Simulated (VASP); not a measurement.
# FeSb (P6_3/mmc) in VASP: further runs

The runs below take FeSb through single point, with PBEsol.

All numbers are computed with VASP 6.6.1; they aren't measurements. Logs are shortened: lines on timing, memory, paths and dates and some standing lists are left out, and cuts for length are marked.

## Step 1: The cell of the first run

It takes space group P6_3/mmc (No. 194, hexagonal). Conventional cell: a = 3.861 Å, b = 3.861 Å, c = 4.864 Å, α = 90.00°, β = 90.00°, γ = 120.00°. Within 3.2 Å of Fe (site symmetry -3m) lie 2 Fe at 2.43 Å and 6 Sb at 2.54 Å. Sb (site symmetry -6m2) has 6 Fe at 2.54 Å and 6 Sb at 3.30 Å within 3.4 Å.

## Step 2: Single point, PBEsol, collinear spin, ferromagnetic start (15.70 Å³/atom)

INCAR

```
SYSTEM = FeSb
PREC = Accurate ; ENCUT = 520
EDIFF = 1E-6 ; ISMEAR = 0
SIGMA = 0.1 ; LREAL = .FALSE.
LASPH = .TRUE. ; NELM = 150
ALGO = Normal ; ISIF = 2
LWAVE = .FALSE. ; LCHARG = .FALSE.
ISPIN = 2 ; MAGMOM = 1.32 1.32 0 0
LORBIT = 11 ; LMAXMIX = 4
GGA = PS ; NBANDS = 25
```

KPOINTS

```
regular mesh
0
G
  12 12 8
  0 0 0
```

POSCAR

```
FeSb
1.0
    3.8606264002      0.0000000000      0.0000000000
   -1.9303132001      3.3434005371      0.0000000000
    0.0000000000      0.0000000000      4.8641382082
Fe Sb
2 2
Direct
    0.0000000000      0.0000000000      0.0000000000
    0.0000000000      0.0000000000      0.5000000000
    0.3333333333      0.6666666667      0.2500000000
    0.6666666667      0.3333333333      0.7500000000
```

Potentials or basis: VASP PAW PBE potentials, release 64 (Fe, Sb).

Launch:

```bash
$ cat potpaw_PBE.64/Fe/POTCAR potpaw_PBE.64/Sb/POTCAR > POTCAR
$ mpirun -np 1 vasp_std > vasp.out
```

OUTCAR:

```text
SYSTEM = FeSb
   PREC = Accurate
   ENCUT = 520
   EDIFF = 1E-6
   ISMEAR = 0
   LREAL = .FALSE.
   LASPH = .TRUE.
   NELM = 150
   ISIF = 2
   ISPIN = 2
   LORBIT = 11
   GGA = PS

 ion  position               nearest neighbor table
   1  0.000  0.000  0.000-   2 2.43   2 2.43   4 2.54   3 2.54   4 2.54   3 2.54   4 2.54   3 2.54

   2  0.000  0.000  0.500-   1 2.43   1 2.43   4 2.54   3 2.54   4 2.54   3 2.54   4 2.54   3 2.54

   3  0.333  0.667  0.250-   1 2.54   2 2.54   1 2.54   2 2.54   1 2.54   2 2.54   4 3.30   4 3.30
                             4 3.30   4 3.30   4 3.30   4 3.30
   4  0.667  0.333  0.750-   1 2.54   2 2.54   1 2.54   2 2.54   1 2.54   2 2.54   3 3.30   3 3.30
                             3 3.30   3 3.30   3 3.30   3 3.30

  LATTYP: Found a hexagonal cell.
 ALAT       =     3.8606264002
 C/A-ratio  =     1.2599349701

  Lattice vectors:

 A1 = (   3.8606264002,   0.0000000000,   0.0000000000)
 A2 = (  -1.9303132001,   3.3434005371,   0.0000000000)
 A3 = (   0.0000000000,   0.0000000000,   4.8641382082)

Analysis of symmetry for initial positions (statically):
=====================================================================
 Subroutine PRICEL returns:
 Original cell was already a primitive cell.

 Routine SETGRP: Setting up the symmetry group for a
 hexagonal supercell.

 Subroutine GETGRP returns: Found 24 space group operations
 (whereof 12 operations were pure point group operations)
 out of a pool of 24 trial point group operations.

The static configuration has the point symmetry D_3d.
 The point group associated with its full space group is D_6h.

Analysis of symmetry for dynamics (positions and initial velocities):
=====================================================================
 Subroutine PRICEL returns:
 Original cell was already a primitive cell.

 Routine SETGRP: Setting up the symmetry group for a
 hexagonal supercell.

 Subroutine GETGRP returns: Found 24 space group operations
 (whereof 12 operations were pure point group operations)
 out of a pool of 24 trial point group operations.

The dynamic configuration has the point symmetry D_3d.
 The point group associated with its full space group is D_6h.

Analysis of structural, dynamic, and magnetic symmetry:
=====================================================================
 Subroutine PRICEL returns:
 Original cell was already a primitive cell.

 Routine SETGRP: Setting up the symmetry group for a
 hexagonal supercell.

 Subroutine GETGRP returns: Found 24 space group operations
 (whereof 12 operations were pure point group operations)
 out of a pool of 24 trial point group operations.

The overall configuration has the point symmetry D_3d.
 The point group associated with its full space group is D_6h.

 Subroutine INISYM returns: Found 24 space group operations
 (whereof 12 operations are pure point group operations),
 and found     1 'primitive' translations

----------------------------------------------------------------------------------------

                                     Primitive cell

  volume of cell :      62.7844

  direct lattice vectors                    reciprocal lattice vectors
     3.860626400  0.000000000  0.000000000     0.259025323  0.149548340  0.000000000
    -1.930313200  3.343400537  0.000000000     0.000000000  0.299096680  0.000000000
     0.000000000  0.000000000  4.864138208     0.000000000  0.000000000  0.205586264

  length of vectors
     3.860626400  3.860626400  4.864138208     0.299096680  0.299096680  0.205586264

  position of ions in fractional coordinates (direct lattice)
     0.000000000  0.000000000  0.000000000
     0.000000000  0.000000000  0.500000000
     0.333333333  0.666666667  0.250000000
     0.666666667  0.333333333  0.750000000

  ion indices of the primitive-cell ions
   primitive index   ion index
                 1           1
                 2           2
                 3           3
                 4           4

----------------------------------------------------------------------------------------

 KPOINTS: regular mesh

Automatic generation of k-mesh.
 Grid dimensions read from file:
 generate k-points for:   12   12    8

 Generating k-lattice:

  Cartesian coordinates                     Fractional coordinates (reciprocal lattice)
     0.021585444  0.012462362  0.000000000     0.083333333  0.000000000  0.000000000
     0.000000000  0.024924723  0.000000000     0.000000000  0.083333333  0.000000000
     0.000000000  0.000000000  0.025698283     0.000000000  0.000000000  0.125000000

  Length of vectors
     0.024924723  0.024924723  0.025698283

  Shift w.r.t. Gamma in fractional coordinates (k-lattice)
     0.000000000  0.000000000  0.000000000

 Subroutine IBZKPT returns following result:
 ===========================================

 Found     95 irreducible k-points:

 Following reciprocal coordinates:
            Coordinates               Weight
  0.000000  0.000000  0.000000      1.000000
  0.083333  0.000000  0.000000      6.000000
  0.166667  0.000000  0.000000      6.000000
  0.250000  0.000000  0.000000      6.000000
  0.333333  0.000000  0.000000      6.000000
  0.416667  0.000000  0.000000      6.000000
[... 16 lines left out ...]
  0.250000  0.000000  0.125000     12.000000
  0.333333  0.000000  0.125000     12.000000
 [... further k-points ...]
   k-points           NKPTS =     95   k-points in BZ     NKDIM =     95   number of bands    NBANDS=     25
   number of dos      NEDOS =    301   number of ions     NIONS =      4
   total plane-waves  NPLWV =  32400
   dimension x,y,z NGX =    30 NGY =   30 NGZ =   36
   dimension x,y,z NGXF=    60 NGYF=   60 NGZF=   72
   ions per type =               2   2
   NGX,Y,Z   is equivalent  to a cutoff of  12.92, 12.92, 12.30 a.u.
   NGXF,Y,Z  is equivalent  to a cutoff of  25.84, 25.84, 24.61 a.u.
 SYSTEM =  FeSb
   PREC   = accura    normal or accurate (medium, high low for compatibility)
   ISTART =      0    job   : 0-new  1-cont  2-samecut
   ICHARG =      2    charge: 1-file 2-atom 10-const
   ISPIN  =      2    spin polarized calculation?
   LNONCOLLINEAR =      F non collinear calculations
   LSORBIT =      F    spin-orbit coupling
   LASPH  =      T    aspherical Exc in radial PAW
   ENCUT  =  520.0 eV  38.22 Ry    6.18 a.u.   7.18  7.18  9.04*2*pi/ulx,y,z
   NELM   =    150;   NELMIN=  2; NELMDL= -5     # of ELM steps
   EDIFF  = 0.1E-05   stopping-criterion for ELM
   LREAL  =      F    real-space projection
   EDIFFG = 0.1E-04   stopping-criterion for IOM
   NSW    =      0    number of steps for IOM
   IBRION =     -1    ionic relax: 0-MD 1-quasi-New 2-CG
   NFREE  =      0    steps in history (QN), initial steepest desc. (CG)
   ISIF   =      2    stress and relaxation
   ISYM   =      2    0-nonsym 1-usesym 2-fastsym
   POTIM  = 0.5000    time-step for ionic-motion
   TEBEG  =    0.0;   TEEND  =   0.0 temperature during run
   PSTRESS=    0.0 pullay stress
   NELECT =      26.0000    total number of electrons
   NUPDOWN=      -1.0000    fix difference up-down
   EMIN   =  10.00;   EMAX   =-10.00  energy-range for DOS
   EFERMI =   0.00;   METHOD = LEGACY
   ISMEAR =     0;   SIGMA  =   0.10  broadening in eV -4-tet -1-fermi 0-gaus
   EFERMI_NEDOS =   21; number of points for ismear=-14 and -15
   IALGO  =     38    algorithm
   IMIX   =      4    mixing-type and parameters
     AMIX     =   0.40;   BMIX     =  1.00
     AMIX_MAG =   1.60;   BMIX_MAG =  1.00
  volume/ion in A,a.u.               =      15.70       105.92
  Fermi-wavevector in a.u.,A,eV,Ry     =   1.220249  2.305937 20.259190  1.489008
  Thomas-Fermi vector in A             =   2.355473
   LORBIT       =     11    0 simple, 1 ext, 2 COOP (PROOUT), +10 PAW based schemes
   GGA     = PS    functional components
   LHFCALC =     F    Hartree Fock is set to
   AEXX    =    0.0000 exact exchange contribution
   IVDW    =     0    specifies the selected vdW correction
   LEPSILON=     F    determine dielectric tensor
   LRPA    =     F    only Hartree local field effects (RPA)
 spin polarized calculation
 Gauss-broadening in eV      SIGMA  =   0.10
  energy-cutoff  :      520.00
  volume of cell :       62.78
 maximum number of plane-waves:      1713
 NGX is ok and might be reduce to    30
   NGX = 15   NGY = 15   NGZ = 19

 number of electron      26.0000005 magnetization       1.9034171

 Free energy of the ion-electron system (eV)
  ---------------------------------------------------
  ext. energy  EPLUGINS =         0.00000000
  ---------------------------------------------------
  free energy    TOTEN  =       -27.04074545 eV

  energy without entropy =      -27.02713185  energy(sigma->0) =      -27.03393865

 E-fermi :   9.7474     XC(G=0): -12.1326

 val. band max:        9.7435647490   @ k =   0.2500   0.0000   0.1250
 cond. band min:       9.7481956210   @ k =   0.0000   0.0000   0.2500
 fundamental gap:      0.0046308719
 Fermi energy:         9.7473780073

 spin component 1

 k-point     1 :       0.0000    0.0000    0.0000
  band No.  band energies     occupation
      1      -3.5996      1.00000
      2       1.8206      1.00000
      3       3.4589      1.00000
      4       5.5975      1.00000
      5       5.5975      1.00000
      6       6.5701      1.00000
[... 661 lines left out ...]
     24      19.6326      0.00000
     25      22.4140      0.00000

 [... further k-points ...]

 spin component 2

 k-point     1 :       0.0000    0.0000    0.0000
  band No.  band energies     occupation
      1      -3.6104      1.00000
      2       1.7838      1.00000
      3       3.5438      1.00000
      4       5.9967      1.00000
      5       5.9967      1.00000
      6       7.1310      1.00000
[... 661 lines left out ...]
     24      19.7399      0.00000
     25      22.4786      0.00000

 [... further k-points ...]
[... 5 lines left out ...]
  --------------------------------------------------------------------------------------
  -------------------------------------------------------------------------------------
  Total        3.8692465      3.8692465      3.9776078      0.0000000      0.0000000      0.0000000
  in kB       98.7381281     98.7381281    101.5033674      0.0000000      0.0000000      0.0000000
  external PRESSURE =      99.6598745 kB  Pullay stress =       0.0000000 kB

 VOLUME and BASIS-vectors are now :
 -----------------------------------------------------------------------------
  energy-cutoff  :      520.00
  volume of cell :       62.78
      direct lattice vectors                 reciprocal lattice vectors
     3.860626400  0.000000000  0.000000000     0.259025323  0.149548340  0.000000000
    -1.930313200  3.343400537  0.000000000     0.000000000  0.299096680  0.000000000
     0.000000000  0.000000000  4.864138208     0.000000000  0.000000000  0.205586264

 POSITION                                       TOTAL-FORCE (eV/Angst)
 -----------------------------------------------------------------------------------
      0.00000      0.00000      0.00000         0.000000      0.000000      0.000000
      0.00000      0.00000      2.43207        -0.000000      0.000000      0.000000
     -0.00000      2.22893      1.21603        -0.000000      0.000000      0.000000
      1.93031      1.11447      3.64810         0.000000     -0.000000     -0.000000
 -----------------------------------------------------------------------------------
    total drift:                                0.000000     -0.000000      0.000000

  FREE ENERGIE OF THE ION-ELECTRON SYSTEM (eV)
  ---------------------------------------------------
  free  energy   TOTEN  =       -27.0407454545 eV

  energy  without entropy=      -27.0271318544  energy(sigma->0) =      -27.03393865

 total charge

# of ion       s       p       d       tot
------------------------------------------
    1        0.464   0.556   6.553   7.573
    2        0.464   0.556   6.553   7.573
    3        1.108   1.326   0.104   2.537
    4        1.108   1.326   0.104   2.537
--------------------------------------------------
tot          3.144   3.763  13.313  20.220

 magnetization (x)

# of ion       s       p       d       tot
------------------------------------------
    1        0.006   0.000   1.014   1.020
    2        0.006   0.000   1.014   1.020
    3       -0.004  -0.044  -0.003  -0.050
    4       -0.004  -0.044  -0.003  -0.050
--------------------------------------------------
tot          0.004  -0.087   2.022   1.939
```

Wall time 1.9 min (1 thread of Intel Xeon 6975P-C (Granite Rapids), shared host); peak memory 0.36 GiB.

Results:

```yaml
Free_energy: -27.0407 eV
Pressure: 10.0 GPa
Net_moment: 1.90 μB per cell
Site_moments: Fe +1.02; Sb -0.05 μB
Valence_electrons_inside_the_program's_atomic_spheres: Fe 7.57; Sb 2.54
```

Stress tensor (GPa, compression positive):
```
 9.87  0.00  0.00
 0.00  9.87  0.00
 0.00  0.00 10.15
```

Levels at points of the mesh, in eV from the Fermi level:
Spin up:
| k point | band 10 | band 11 | band 12 | band 13 | band 14 | band 15 | band 16 | band 17 | band 18 | band 19 |
| --- | --- | --- | --- | --- | --- | --- | --- | --- | --- | --- |
| (0.00, 0.00, 0.00) | -1.39 | -0.57 | -0.57 | 1.04 | 1.04 | 1.54 | 3.28 | 3.78 | 3.78 | 4.79 |
| (0.50, 0.00, 0.00) | -1.75 | -1.53 | -1.02 | -0.77 | -0.63 | -0.54 | 0.87 | 2.75 | 4.43 | 5.38 |
| (0.00, 0.00, 0.50) | -1.77 | -1.77 | -1.77 | 1.24 | 1.24 | 3.19 | 3.19 | 3.19 | 3.19 | 6.17 |
| (0.50, 0.00, 0.50) | -1.51 | -1.25 | -1.25 | -1.22 | -1.22 | 0.96 | 0.96 | 3.01 | 3.01 | 6.53 |
Spin down:
| k point | band 8 | band 9 | band 10 | band 11 | band 12 | band 13 | band 14 | band 15 | band 16 | band 17 |
| --- | --- | --- | --- | --- | --- | --- | --- | --- | --- | --- |
| (0.00, 0.00, 0.00) | -1.59 | -0.69 | -0.69 | 0.77 | 0.77 | 1.06 | 1.06 | 2.29 | 3.24 | 4.23 |
| (0.50, 0.00, 0.00) | -2.67 | -2.67 | -1.07 | -0.75 | -0.25 | -0.07 | 0.67 | 0.79 | 1.71 | 3.30 |
| (0.00, 0.00, 0.50) | -2.04 | -0.75 | -0.75 | -0.75 | -0.75 | 1.38 | 1.38 | 3.59 | 3.59 | 3.59 |
| (0.50, 0.00, 0.50) | -2.04 | -0.72 | -0.72 | -0.42 | -0.42 | -0.31 | -0.31 | 1.64 | 1.64 | 3.43 |

Caveat: the cell stands under pressure; the PAW data sets were made with another functional, which shifts forces and pressure a little; spin-orbit coupling is left out, which moves the levels of the heavy elements; the run started ferromagnetic, and an antiferromagnetic order may lie lower in energy.

## Step 3: Single point, PBEsol, collinear spin, ferromagnetic start (16.20 Å³/atom)

This run uses another cell than the first one, of 16.20 Å³/atom.

INCAR

```
ALGO = Normal
EDIFF = 1E-6
ENCUT = 520
GGA = PS
ISIF = 2
ISMEAR = 0
ISPIN = 2
LASPH = T
LCHARG = F
LMAXMIX = 4
LORBIT = 11
LREAL = F
LWAVE = F
MAGMOM = 1.32 1.32 0 0
NBANDS = 25
NELM = 150
PREC = Accurate
SIGMA = 0.1
```

KPOINTS

```
k-points
0
Gamma
  12 12 8
```

POSCAR

```
FeSb
1.0
    3.9054590903      0.0000000000      0.0000000000
   -1.9527295451      3.3822267856      0.0000000000
    0.0000000000      0.0000000000      4.9047983110
Fe Sb
2 2
Direct
    0.0000000000      0.0000000000      0.0000000000
    0.0000000000      0.0000000000      0.5000000000
    0.3333333333      0.6666666667      0.2500000000
    0.6666666667      0.3333333333      0.7500000000
```

Potentials or basis: VASP PAW PBE potentials, release 64 (Fe, Sb).

Launch:

```bash
$ cat potpaw_PBE.64/Fe/POTCAR potpaw_PBE.64/Sb/POTCAR > POTCAR
$ mpirun -np 1 vasp_std > vasp.out
```

It took 1.9 min on 1 thread of Intel Xeon 6975P-C (Granite Rapids), shared host; peak memory 0.36 GiB.

It converged, with:

```
Free energy                                           : -27.1293 eV
Pressure                                              : 4.5 GPa
Band gap on the k mesh                                : zero (filled and empty bands overlap)
Net moment                                            : 2.04 μB per cell
Site moments                                          : Fe +1.10; Sb -0.06 μB
Valence electrons inside the program's atomic spheres : Fe 7.49; Sb 2.51
```

Stress tensor (GPa, compression positive):
```
4.43 0.00 0.00
0.00 4.43 0.00
0.00 0.00 4.67
```

Levels at points of the mesh, in eV from the Fermi level:
Spin up:
```tsv
k point	band 12	band 13	band 14	band 15	band 16	band 17
(0.00, 0.00, 0.00)	-0.62	0.95	0.95	1.42	3.20	3.59
(0.50, 0.00, 0.00)	-1.03	-0.79	-0.67	-0.59	0.69	2.60
(0.00, 0.00, 0.50)	-1.75	1.08	1.08	3.02	3.02	3.02
(0.50, 0.00, 0.50)	-1.26	-1.22	-1.22	0.88	0.88	2.80
```
Spin down:
| k point | band 10 | band 11 | band 12 | band 13 | band 14 | band 15 |
| --- | --- | --- | --- | --- | --- | --- |
| (0.00, 0.00, 0.00) | -0.62 | 0.80 | 0.80 | 0.97 | 0.97 | 2.24 |
| (0.50, 0.00, 0.00) | -1.00 | -0.67 | -0.19 | -0.04 | 0.71 | 0.82 |
| (0.00, 0.00, 0.50) | -0.67 | -0.67 | -0.67 | 1.24 | 1.24 | 3.45 |
| (0.50, 0.00, 0.50) | -0.66 | -0.36 | -0.36 | -0.24 | -0.24 | 1.61 |

Caveat: the cell stands under pressure; the PAW data sets were made with another functional, which shifts forces and pressure a little; spin-orbit coupling is left out, which moves the levels of the heavy elements; the run started ferromagnetic, and an antiferromagnetic order may lie lower in energy.
